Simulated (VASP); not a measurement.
A run of VASP 6.6.1:

File INCAR:

```
ALGO = Normal
EDIFF = 1E-6
EDIFFG = -0.01
ENCUT = 600
IBRION = 2
ISIF = 3
ISMEAR = 1
ISPIN = 2
LASPH = True
LCHARG = False
LMAXMIX = 4
LMIXTAU = True
LORBIT = 11
LREAL = False
LWAVE = False
MAGMOM = 0 4
METAGGA = R2SCAN
NELM = 120
NSW = 40
PREC = Accurate
SIGMA = 0.1
```

File KPOINTS:

```
k-points
0
Gamma
  9 9 7
```

POSCAR

```
MnPt
1.0
    2.8300000000      0.0000000000      0.0000000000
    0.0000000000      2.8300000000      0.0000000000
    0.0000000000      0.0000000000      3.6600000000
Pt Mn
1 1
Direct
    0.5000000000      0.5000000000      0.5000000000
    0.0000000000      0.0000000000      0.0000000000
```

Potentials or basis: VASP PAW PBE potentials, release 64 (Pt, Mn_pv).

The run is started by

```console
$ cat potpaw_PBE.64/Pt/POTCAR potpaw_PBE.64/Mn_pv/POTCAR > POTCAR
$ mpirun -np 1 vasp_std > vasp.out
```

Hardware: 1 thread of Intel(R) Xeon(R) 6975P-C (Granite Rapids), with other jobs on the host.

Question: How long does it take, and how much memory?

Answer: It took 8.3 min on 1 thread of Intel(R) Xeon(R) 6975P-C (Granite Rapids) (shared host), peak memory 0.22 GiB. Counts: scf iterations 96, k points 60, ion steps 10.
